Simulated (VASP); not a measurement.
Set up this calculation in VASP 6.6.1, as the native input.

| Property | Result |
| --- | --- |
| Task | single point |
| Functional | PBE |
| Potentials or basis | VASP PAW PBE potentials, release 64 (Rh_pv, Pb_d) |
| Cutoff | 520 eV |
| k mesh | 3 × 3 × 2 |
| Occupations | fermi-dirac, width 0.1 eV |
| Spin | no spin polarisation |
| Dipole correction | no |
| Further INCAR settings | ALGO = Fast; EDIFF = 1e-06; NBANDS = 90 |

The structure of Rh5Pb6 (a cell with a defect) lies in POSCAR:

```
Rh5Pb6
1.0
    2.8432030000      4.9245700000      0.0000000000
   -2.8432030000      4.9245700000      0.0000000000
    0.0000000000      0.0000000000      8.8691100000
Rh Pb
5 6
Direct
    0.4860006029      0.4993879691      0.0005139185
    0.5150798527     -0.0307520840      0.0004754705
   -0.0110643704      0.4548580417      0.0005275614
    0.1182587336      0.5845163311      0.5005236151
    0.5633582252      0.0119850028      0.5006541806
    0.3380486007      0.3148782538      0.2447395511
    0.6667995371      0.6432813430      0.2746325167
   -0.0044816675     -0.0297988890      0.0004905791
    0.3379764863      0.3151536347      0.7565639619
    0.6669599468      0.6431213395      0.7266478824
    0.0042347524      0.1015531641      0.5002957456
```

The input as run:

INCAR

```
PREC = Accurate
ENCUT = 520
EDIFF = 1E-6
ISMEAR = -1
SIGMA = 0.1
LREAL = False
LASPH = True
NELM = 100
ALGO = Fast
ISIF = 2
LWAVE = False
LCHARG = False
GGA = PE
NBANDS = 90
```

KPOINTS

```
regular mesh
0
Gamma
  3 3 2
```

Potentials or basis: VASP PAW PBE potentials, release 64 (Rh_pv, Pb_d).

Command:

```bash
$ cat potpaw_PBE.64/Rh_pv/POTCAR potpaw_PBE.64/Pb_d/POTCAR > POTCAR
$ mpirun -np 1 vasp_std > vasp.out
```

It gave:

```json
{
 "Pressure": "1.7 GPa",
 "Largest force": "0.829 eV/Å",
 "Band gap on the k mesh": "none (metal or under the smearing width)"
}
```

Caveat: the k mesh is coarse (spacing up to 0.43 Å⁻¹), so the values aren't converged.

Wall time 6.5 min on 1 thread of Intel(R) Xeon(R) Platinum 8259CL CPU @ 2.50GHz (Skylake/Cascade Lake) (shared host), peak memory 0.44 GiB.
